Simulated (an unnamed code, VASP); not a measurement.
# Al16H47 (V_H): VASP beside the unnamed code

Aim: how closely do two programs agree when they are given the same cell, functional and k mesh? The cell is taken from a series of runs on this material, whose earlier steps may have relaxed, scaled, displaced or heated it; both programs get it as it stands.

Program: the unnamed code. Level of theory: plane waves, with VASP 6.6.1 beside it; HSE06 form with 15 % exact exchange. Results are calculated unless marked as measured.

In doubt: a hybrid run on one k-point (step 3), which bears on gaps, levels and energies.

### Step 1. The structure

The cell holds 63 atoms: 16 Al and 47 H. Its edges and angles: a = 9.317 Å, b = 9.317 Å, c = 9.317 Å, α = 55.6°, β = 55.6°, γ = 55.6°. It derives from AlH3 (AlH3 (R-3c)). Nearest the centre at fractional (0.375, 0.559, 0.691): Al16 at 2.02 Å, Al7 at 2.04 Å, H57 at 2.30 Å, H25 at 2.31 Å, H35 at 2.32 Å, H38 at 2.33 Å, H33 at 2.37 Å, H36 at 2.38 Å. The cell carries charge +1.

As a file:

```
Al H
1.0
     4.34545    2.50885    7.85045
    -4.34545    2.50885    7.85045
     0.00000   -5.01770    7.85045
Al H
16 47
Cartesian
  -0.0060 -0.0025 5.8926
  4.2708 2.4639 7.9116
  -0.0375 -2.5232 9.8257
  4.3217 -0.0019 11.7634
  -2.1907 1.2669 9.7932
  2.1727 3.7523 11.7646
  -2.4640 -1.2733 13.9330
  2.1641 1.2513 15.7076
  2.2297 1.2857 9.7588
  2.1587 1.2474 3.9274
  2.1632 -1.2710 13.7565
  2.1517 -1.2437 7.8771
  -0.0056 2.5175 13.7574
  0.0119 -2.4945 15.6949
  -0.0122 -0.0055 17.6637
  0.1431 0.2319 11.5881
  -0.7705 1.1902 4.9036
  1.4058 0.0520 4.9101
  0.6452 1.2664 6.8627
  -1.4133 -0.0739 6.8767
  0.7457 -1.1952 6.8900
  -0.6502 -1.2678 4.9127
  -0.7725 -1.3200 8.8497
  1.4016 -2.4189 8.8914
  0.5552 -1.2517 10.8867
  -1.4438 -2.5618 10.8004
  0.7345 -3.7001 10.8071
  -0.7074 -3.7954 8.8722
  -2.9704 2.4658 8.8292
  -0.7982 1.3292 8.7785
  -1.5298 2.5088 10.7802
  -3.5631 1.1830 10.8251
  -1.3668 0.0893 10.8047
  -2.8354 0.0064 8.8360
  -2.8948 -0.1397 12.7425
  -1.5854 -0.0371 14.7162
  -3.7953 -1.2334 14.8490
  -1.3856 -2.3724 14.6336
  -2.7997 -2.4760 12.7690
  1.4485 2.4670 8.7980
  3.6336 1.2107 8.8352
  2.8535 2.5071 10.7835
  0.7737 1.4049 10.6717
  2.8891 0.0801 10.8002
  1.5034 0.0311 8.8409
  1.3521 -0.0786 12.7524
  3.5677 -1.2036 12.7527
  2.8095 -0.0125 14.7253
  0.7485 -1.2959 14.7202
  2.9011 -2.4834 14.7374
  1.5081 -2.5118 12.7670
  -0.7691 3.6817 12.7580
  1.4121 2.5694 12.7681
  0.6398 3.7989 14.7209
  -1.4347 2.4116 14.6957
  0.7502 1.3263 14.7271
  -0.6237 1.1718 12.7783
  -0.7797 1.1926 16.6844
  1.3983 0.0645 16.6857
  0.6298 1.2566 18.6442
  -1.4215 -0.0786 18.6440
  0.7600 -1.1961 18.6460
  -0.6628 -1.2564 16.6709
```

### Step 2. VASP: single point, HSE06 form with 15 % exact exchange

A single point takes one fixed geometry, so differences don't come from the geometry; what else differs is listed under the comparison.

Lines of VASP's logs that name or quote its potential files are left out.

The run reads the wave functions of an earlier VASP run, which isn't shown here.

The input, INCAR:

```
SYSTEM = Al16H47
PREC = Accurate
ENCUT = 400
EDIFF = 1E-06
NELM = 100
ISMEAR = 0
SIGMA = 0.01
LREAL = Auto
ALGO = Normal
LHFCALC = .TRUE.
AEXX = 0.15
GGA = PE
HFSCREEN = 0.208
LASPH = .TRUE.
NELECT = 94
NBANDS = 91
PRECFOCK = Fast
LORBIT = 11
LWAVE = .FALSE.
LCHARG = .FALSE.
ISIF = 2
```

The input, POSCAR:

```
Al16H47
1.0
    4.3454532911      2.5088486609      7.8504545064
   -4.3454532911      2.5088486609      7.8504545064
    0.0000000000     -5.0176972212      7.8504545385
Al H
16 47
Direct
    0.2493500000      0.2507300000      0.2505300000
    0.9910200000      0.0082000000      0.0085700000
    0.2452700000      0.2538900000      0.7524500000
    0.9966200000      0.0020900000      0.4997300000
    0.2479200000      0.7520500000      0.2475000000
    0.9988000000      0.4988000000      0.0009900000
    0.2235000000      0.7905200000      0.7607800000
    0.9990800000      0.5010700000      0.5007000000
    0.7563300000      0.2432200000      0.2435400000
    0.4980100000      0.0012400000      0.0010300000
    0.7485800000      0.2507700000      0.7529700000
    0.4994200000      0.0042600000      0.4997100000
    0.7507400000      0.7520300000      0.2496600000
    0.5020600000      0.4993300000      0.9978400000
    0.7482400000      0.7510400000      0.7507400000
    0.5239100000      0.4909700000      0.4612200000
    0.1986200000      0.3759400000      0.0500700000
    0.3736900000      0.0501900000      0.2015700000
    0.4497600000      0.3012900000      0.1231300000
    0.1244600000      0.4496900000      0.3018100000
    0.2989600000      0.1273500000      0.4513500000
    0.0495600000      0.1991900000      0.3770400000
    0.1991800000      0.3769600000      0.5511400000
    0.3781200000      0.0555700000      0.6989100000
    0.4429800000      0.3152200000      0.6285600000
    0.1222800000      0.4545300000      0.7989600000
    0.2975800000      0.1285600000      0.9504800000
    0.0431800000      0.2059800000      0.8809900000
    0.1969200000      0.8804800000      0.0472800000
    0.3692000000      0.5528800000      0.1961300000
    0.4483700000      0.8004200000      0.1244000000
    0.1282500000      0.9482000000      0.3024600000
    0.3074300000      0.6219700000      0.4469100000
    0.0493600000      0.7018500000      0.3743300000
    0.1986900000      0.8648500000      0.5596100000
    0.4399700000      0.8048100000      0.6297900000
    0.1118600000      0.9852500000      0.7943700000
    0.3043200000      0.6231800000      0.9365500000
    0.0555500000      0.6998300000      0.8711500000
    0.7041200000      0.3707800000      0.0458000000
    0.8736700000      0.0374800000      0.2142900000
    0.9527500000      0.2960900000      0.1247700000
    0.6354700000      0.4574300000      0.2664700000
    0.7963300000      0.1314700000      0.4479400000
    0.5504400000      0.2044700000      0.3712500000
    0.6918300000      0.3806700000      0.5519100000
    0.8720400000      0.0510200000      0.7014000000
    0.9476800000      0.3011400000      0.6269000000
    0.6250600000      0.4528200000      0.7972000000
    0.7945900000      0.1269700000      0.9557100000
    0.5487600000      0.2017000000      0.8758100000
    0.6978000000      0.8747800000      0.0525500000
    0.8753100000      0.5503400000      0.2007600000
    0.9510400000      0.8038000000      0.1203200000
    0.6191100000      0.9492800000      0.3035700000
    0.7997500000      0.6271000000      0.4491100000
    0.5486500000      0.6921800000      0.3868900000
    0.6979300000      0.8773700000      0.5499800000
    0.8736600000      0.5518700000      0.6999100000
    0.9475800000      0.8026500000      0.6246900000
    0.6228500000      0.9499700000      0.8020700000
    0.7997100000      0.6248100000      0.9506300000
    0.5481300000      0.7006500000      0.8747800000
```

The input, KPOINTS:

```
Automatic mesh
0
Gamma
1 1 1
0 0 0
```

Potentials, in the order of the species: Al and H (PBE family, release 64).

Launch:

```
$ export OMP_NUM_THREADS=3
$ mpirun -np 1 vasp_gam
```

Numbers of over 12 decimals in the logs are rounded to 6 here.

The log of the run:

```text
[banner, memory and clock lines left out]
running    1 mpi-ranks, on    1 nodes
[...]
Offloading initialized ...    1 GPUs detected
[...]
LDA part: xc-table for (Slater+PW92), standard interpolation
 found WAVECAR, reading the header
 POSCAR, INCAR and KPOINTS ok, starting setup
[...]
reading WAVECAR
 the WAVECAR file was read successfully
 initial charge from wavefunction
 entering main loop
       N       E                     dE             d eps       ncg     rms          rms(c)
DAV:   1    -0.239771136179E+03   -0.23977E+03   -0.21847E+00   252   0.323E+00    0.141E+01
DAV:   2    -0.239780283773E+03   -0.91476E-02   -0.43085E-02   204   0.574E-01    0.897E+00
DAV:   3    -0.239778176072E+03    0.21077E-02   -0.20963E-03   204   0.120E-01    0.546E+00
DAV:   4    -0.239777465206E+03    0.71087E-03   -0.42956E-04   212   0.503E-02    0.329E+00
[...]
DAV:   8    -0.239777147323E+03    0.58450E-05   -0.35710E-06   220   0.434E-03    0.409E-01
DAV:   9    -0.239777146148E+03    0.11747E-05   -0.10729E-06   148   0.253E-03    0.242E-01
DAV:  10    -0.239777146247E+03   -0.98886E-07   -0.59884E-07   132   0.203E-03
   1 F= -.23977715E+03 E0= -.23977715E+03  d E =-.139996E-20
```

OUTCAR, selected parts (step 2):

```text
  Total       -5.0657806     -7.3005570    -16.1888831      1.9364317     -1.5740476     -2.7208405
  in kB      -15.8052497    -22.7777582    -50.5093607      6.0416722     -4.9110330     -8.4890301
  external PRESSURE =     -29.6974562 kB  Pullay stress =       0.0000000 kB

 POSITION                                       TOTAL-FORCE (eV/Angst)
 -----------------------------------------------------------------------------------
     -0.00600     -0.00246      5.89263        -0.003347      0.007717     -0.006952
      4.27080      2.46389      7.91161         0.003201     -0.001424     -0.009488
     -0.03746     -2.52325      9.82571        -0.001286      0.001020      0.008529
      4.32168     -0.00188     11.76344        -0.004021      0.000822     -0.002320
     -2.19067      1.26689      9.79321         0.002086     -0.005651      0.005787
      2.17273      3.75228     11.76461         0.004431      0.009228      0.005359
     -2.46396     -1.27334     13.93299         0.002262      0.007836     -0.007556
      2.16408      1.25129     15.70758        -0.000316      0.003294     -0.000533
      2.22970      1.28571      9.75882         0.000652     -0.004460      0.009737
      2.15869      1.24737      3.92743        -0.006133      0.006510      0.006003
      2.16321     -1.27096     13.75651        -0.008834      0.001192     -0.006089
      2.15169     -1.24374      7.87707         0.003750     -0.003549     -0.005689
     -0.00561      2.51750     13.75737         0.000568      0.004141      0.002638
      0.01186     -2.49452     15.69486         0.000144      0.001168     -0.009324
[...]
-----------------------------------------------------------------------------------
    total drift:                               -0.002337     -0.001960     -0.006071

  FREE ENERGIE OF THE ION-ELECTRON SYSTEM (eV)
  ---------------------------------------------------
  free  energy   TOTEN  =      -239.7771462468 eV

  energy  without entropy=     -239.7771462468  energy(sigma->0) =     -239.77714625

[... 2 further parts left out ...]
[key lines of the parts left out:]
E-fermi :   0.8147
```

The cell is charged against a uniform background.

The run ends at a pressure of -2.97 GPa, with forces up to 0.015 eV/Å.

### Step 3. The unnamed code: single point, HSE06 form with 15 % exact exchange

The unnamed code runs on its default PAW (the set named soft_2) files.

The same cell, functional and mesh now go to the unnamed code.

The input, input.yaml:

```yaml
crystal:
  checkpoint: "../qp1.hrelax.run"
  host: checkpoint
total_charge: 1
basis:
  ecutwfc: 420
  xc_grid: 2
hamiltonian:
  xc: { preset: hse06, exx: 0.15 }
kpoints:
  mp_grid: { grid: [1, 1, 1] }
scf:
  occupations: { method: fixed }
  max_iter: 100
output:
  forces: true
  charged_corrections:
    epsilon: [4.97, 4.97, 5.17]
    static_epsilon: [11.61, 11.61, 14.44]
    defect_position: [0.375, 0.55869, 0.69131]
  eigenvalues: true
  eigenstates: { localisation: true }
checkpoint:
  read: "../qp1.hrelax.run"
  write: "../qp1.hyb.run"
  compress: false
  write_wavefunctions: false
  write_every: 100000
```

Launch:

```
$ dft run input.yaml --threads 32 --pin off --max-ram 131891MiB --backend cuda --events-out ev --progress --plain --runs-dir out
```

The log of the run:

```text
crystal.checkpoint: the structure is that of <dir>, a `relax` run, at its step 3: its result, under {"exchange":"pbe","correlation":"pbe","exx":{"coeff":0.15,"omega":0.207870}} at a charge of 1 e; 63 atoms read, 0 with a starting moment; crystal.structure_sha256 for this input is
exact exchange: scf.exx.singularity resolves to wigner_seitz, which cuts the screened interaction at the faces of the exchange supercell's Wigner-Seitz cell, so that each pair interacts once, at the shortest of its separations (the periodic images that this leaves out come, for a point-like exchange hole, to about 0.025 eV on a filled level). The cut falls within the interaction's reach, and what an exchange supercel
Engine: dft, aarch64-unknown-linux-gnu
Pseudopotentials: kind: paw
Pseudopotential: Al, paw, valence charge 3, recommended cutoff 420 eV (normal), Al.paw
Pseudopotential: H, paw, valence charge 1, recommended cutoff 420 eV (normal), H.paw
Functional definition: unnamed
  parameter a_1 = 0.15
  parameter omega_1 = 0.207870/angstrom
  exchange = pbe_x + (-a_1)*pbe_x_sr(omega_1) + a_1*exact_x_sr(omega_1)
  correlation = pbe_c
davidson cushion auto → on  (no smearing: the cushion is to keep the highest requested band from converging to the state above it; pin scf.eigensolver.cushion to override)
device memory: the entry about to start is reckoned to put 3.0 GiB on a device that reports 182.5 GiB free
GPU FFT provider: cuFFT
GPU libraries: cuBLAS 13.8.1, cuFFT 12.4.0, cuSOLVER 12.3.2
GPU matrix products: emulated (plane waves: as basis.precision tells), large ones in fixed point in workspaces of 1.00 GiB
Crystal: 63 atoms, lattice volume = 513.518 Å³
Basis set: ecut = 420 eV, 10017 PW (Γ), exchange–correlation on 128×128×128 points (8 copies of the dense FFT grid, shifted against one another)
Bands: 110, of which v1, the nominal top of the filled ones, is band 47 counted from 1 (46 counted from 0)
Symmetry: 1 space group operations
Space group: P1 (ITA 1), of the structure as read, at distance tolerance 8.0e-5 Å
k-points: 1
Non-local potential: Al, projectors of the file, l = 0: 2, l = 1: 2, l = 2: 1
Non-local potential: H, projectors of the file, l = 0: 2, l = 1: 1
PAW form: soft (Blöchl's): semilocal exchange-correlation on the pseudo side does not see the compensation charge
PAW frozen core: Al, regenerated for the run's functional, and the local potential with it (the file was generated under x = pbe(κ = 0.804, μ = 0.219515), c = pbe(β = 0.066725))
PAW one-centre angular grid: Al, 110 points (default); XC on 64 Gauss nodes
PAW one-centre angular grid: H, 110 points (default); XC on 64 Gauss nodes
Initial density: read from a saved state, or passed on in memory by an earlier SCF of this step, an earlier step, the calling program or the single point that the run made first
Stability of the state it starts from, as read at its close in the unpolarized treatment: not read, because the functional holds exact exchange (a hybrid, or Hartree-Fock), whose exchange loop this test does not read (fock_operator)
Initial wavefunctions: those read from a saved state, or passed on in memory by an earlier step or the calling program
GPU buffer pool allocated for 262144 grid points (all kernels)
GPU transforms: local potential and band sums: pruned to the plane-wave sphere, on 64×64×64
Functional: x = pbe(κ = 0.804, μ = 0.219515) + 0.15 (exact − pbe) at short range (hse, ω = 0.207870 Å⁻¹), c = pbe(β = 0.066725)
Exchange kernel: α = 0.1500, screened, ω = 0.2079 Å⁻¹, Wigner–Seitz truncation, v(0) = 791.9198 eV·Å³, q-mesh 1×1×1, nearest image of the exchange supercell L = 8.69 Å, pair-density grid 32×32×32, without the augmentation charges, whose exchange is taken in its separable form (sized by the pseudopotential files, 48×48×60 at the most)
Frozen-core exchange: fock
iter 1 solved again at ethr=3.14e-12 eV; its pass at ethr=1.00e-1 eV (dr2=2.95e-9 eV) is discarded
SCF iter   1: F=—  HF=-9352.903369 eV  |Δ(HF+E_count)|=         —  Δρ=1.55e-6  dr2=3.90e-9  Hψ=517
preconditioner: auto → none  [insulator: Δε(μ)=3.321 eV  Ē_g=12.350 eV  n_scr=70 (ndim 8)  ℏωp=15.9 eV  f_vac=0.001]
SCF iter   2: F=-9352.903369 eV  HF=-9352.903369 eV  |Δ(HF+E_count)|=   5.67e-9  Δρ=7.74e-7  dr2=8.17e-10  Hψ=284
SCF 1 converged in 2 iterations: F = -9352.903369 eV  dr2 = 8.17e-10
  greatest PAW one-centre occupation: 0.389 electrons in one spin orbital (limit 2), on the Al atom at site 24 (counted from 0), in its partial waves of l = 0
hybrid outer 1: dexx = +6.794e-11 eV, tail = 1.66e-9 eV
GPU FFT provider: cuFFT
GPU libraries: cuBLAS 13.8.1, cuFFT 12.4.0, cuSOLVER 12.3.2
GPU matrix products: emulated (plane waves: as basis.precision tells), large ones in fixed point in workspaces of 1.00 GiB
Initial density: handed on by an earlier stage of this run
Initial wavefunctions: those handed on with the density
GPU buffer pool allocated for 262144 grid points (all kernels)
GPU transforms: local potential and band sums: pruned to the plane-wave sphere, on 64×64×64
Exchange kernel: α = 0.1500, screened, ω = 0.2079 Å⁻¹, Wigner–Seitz truncation, v(0) = 791.9198 eV·Å³, q-mesh 1×1×1, nearest image of the exchange supercell L = 8.69 Å, pair-density grid 32×32×32, without the augmentation charges, whose exchange is taken in its separable form (sized by the pseudopotential files, 48×48×60 at the most)
Frozen-core exchange: fock
SCF iter   1: F=—  HF=-9352.903369 eV  |Δ(HF+E_count)|=         —  Δρ=7.80e-7  dr2=8.35e-10  Hψ=247
SCF iter   2: F=-9352.903369 eV  HF=-9352.903369 eV  |Δ(HF+E_count)|=   1.66e-9  Δρ=3.97e-7  dr2=1.95e-10  Hψ=246
SCF 2 converged in 2 iterations: F = -9352.903369 eV  dr2 = 1.95e-10
  Residual-converged pass: ⟨swp⟩=2.0  Hψ=179  notcnv=0  max |occ|·‖R‖ = 2.2e-7 eV (tolerance 2.7e-7 eV)  dr2=1.94e-10  dr2_onsite=4.75e-12  max |Δocc| = 0.0e0
hybrid outer 2: dexx = +3.615e-12 eV, tail = 3.98e-10 eV, Δε = 2.91e-6 eV (about 4.32e-5 eV left of the loop's levels), ΔF = 3.58e-6 eV/Å (tail 3.64e-5)
hybrid SCF converged: 2 outer / 4 inner (+0 warm-up), last move |dexx| = 3.62e-12 eV, tail = 3.98e-10 eV
Stability not checked: this state was not tested for a lower state beside it, because the functional holds exact exchange (a hybrid, or Hartree-Fock), whose exchange loop this test does not read (fock_operator; see scf.lower_state_search)
Free energy (F): -9352.903369 eV
Frozen-core exchange: fock
Harris-Foulkes:  -9352.903369 eV  (|F-HF|=6.17e-10)
Internal energy: -9352.903369 eV  (E = F + TS)
E sigma→0 (E₀):  -9352.903369 eV
Fermi energy:    0.942155 eV
--- Per-component energies (eV) ---
  E_band       = -219.851410
  E_kinetic    = 1046.499508
  E_local      = -686.181453  (includes V_loc(G=0)·N_el)
  E_nonlocal   = 216.545618
  E_hartree    = 182.391793
  E_xc         = -946.414172
  E_vxc        = -902.715414  (∫ρ·V_xc dr)
  E_exx        = -87.822977  (= α·E_x^exact, valence–valence)
  E_paw        = -7533.936705  (= ΣΔE_a)
  E_vpaw       = -83.074662  (= ΣTr[D̂ρ^β])
  E_aug_tail   = -0.062718  (compensation charges beyond the density's cutoff)
  E_ewald      = -1543.488171
  E_core_change = -0.434093  (= ΣΔE_core)
  E_smearing   = -0.000000  (= −TS)
  E_closure    = 0.000000  (closes the sum)
  E_deformation_potential = 10.595668  (in the stress; not in F)
  Σ components = -9352.903369   (vs F -9352.903369, Δ=0.00e0)
--- Forces (eV/Å), atoms counted from 1 ---
  atom   1  Al    -0.00359044     0.00875823    -0.00706093
  atom   2  Al     0.00304824     0.00158259    -0.01191984
  atom   3  H      0.00200572     0.00525273     0.00350019
  atom   4  H      0.00034144    -0.00117122    -0.00004067
  atom   5  H     -0.00205239     0.00493274    -0.00554887
  atom   6  H     -0.00217759    -0.00184789    -0.00136252
  [... 57 more lines of this table ...]
  max |Σ_I F_I| component: 7.59e-6 eV/Å
--- Charged-cell corrections in eV (Makov–Payne, q = +1.000 e, ε = [4.970, 4.970, 5.170] of the electrons, [11.610, 11.610, 14.440] with the ions) ---
  F (periodic)     = -9352.903369  (uncorrected; the corrections below are reported, never added to it)
  E_corr1          = +0.515155  (monopole, q²α_M/2ε̄L, of the cell on which ε is isotropic)
  F Makov-Payne    = n/a  (the rows are of the electrons' constant alone; dft place-levels tells what screens the charge)
  no potential alignment in this run, which stands beside a crystal: run the host's input off dft write-host-input, and read the two finished runs by dft place-levels (neither reads a slab, a wire or a sheet, whose cell leaves a vacuum)
--- Band table (eV) ---
  k-point 0: bands = ["-8.3639", "-6.2592", "-6.0440", "-5.8465", "-5.8005", "-5.6812", "-5.6694", "-5.6101", "-5.6071", "-5.5904", "-5.5774", "-5.3233", "-3.9515", "-3.9274", "-3.8549", "-2.6498", "-
```

The job ended after 1.9 s (1 × NVIDIA GB200 with 32 threads of Arm Neoverse V2, shared host).

In the SCF lines HF is the Harris–Foulkes energy and dr2 the Hartree energy of the density residual, in eV; the loop may stop once dr2 is under the threshold and the program's other checks hold. Hψ counts applications of the Hamiltonian.

### Step 4. Differences

Known differences besides the potentials themselves: exact exchange at q = 0 is treated differently, which shows on coarse meshes; VASP keeps PBE cores, the unnamed code makes them for the functional; fixed occupations in the unnamed code, narrow Gaussian smearing in VASP; the cutoff is 420 eV in the unnamed code and 400 eV in VASP (PREC = Accurate, projectors in real space); VASP takes a coarser grid for exact exchange (PRECFOCK = Fast). Total energies have different zeros and are not compared.

Compared:

| quantity | unnamed code | VASP | difference |
| --- | --- | --- | --- |
| gap on the k mesh (eV) | 3.321 | 3.298 | +0.023 |

The largest component of a force difference here is 10 meV/Å. A gap on the mesh is an upper bound, since the band edges may lie between its points. The cell carries a charge of +1 e against a uniform background, so its pressure also hangs on how the neutralising background is counted, and in a defect's cell a gap may be the spacing between its levels.

### Step 5. Results

| Item | Value |
| --- | --- |
| difference in gap on the k mesh (single point, HSE06 form with 15 % exact exchange) | 0.023 eV |

In words: The difference in gap on the k mesh is 0.023 eV (single point, HSE06 form with 15 % exact exchange), within the 0.08 eV picked in this series as the mark of a large difference. Such differences can come from data sets, numerical settings and the points named under the comparisons, not from the functional's error against experiment.

[Lines on the potential files, build, host, timing and source positions are cut from VASP's logs without a mark.]

[Logs are printed without paths, hosts, clocks, repeated set-up lines and the standing remarks that a program may print on its own settings, such as how far it seeks lower states.]

[Hosts, paths, dates, database ids (printed as entryN), source tags and the programs' standing remarks are cut or masked in the printed files.]

[VASP runs that did not converge can be left out without a line of their own.]
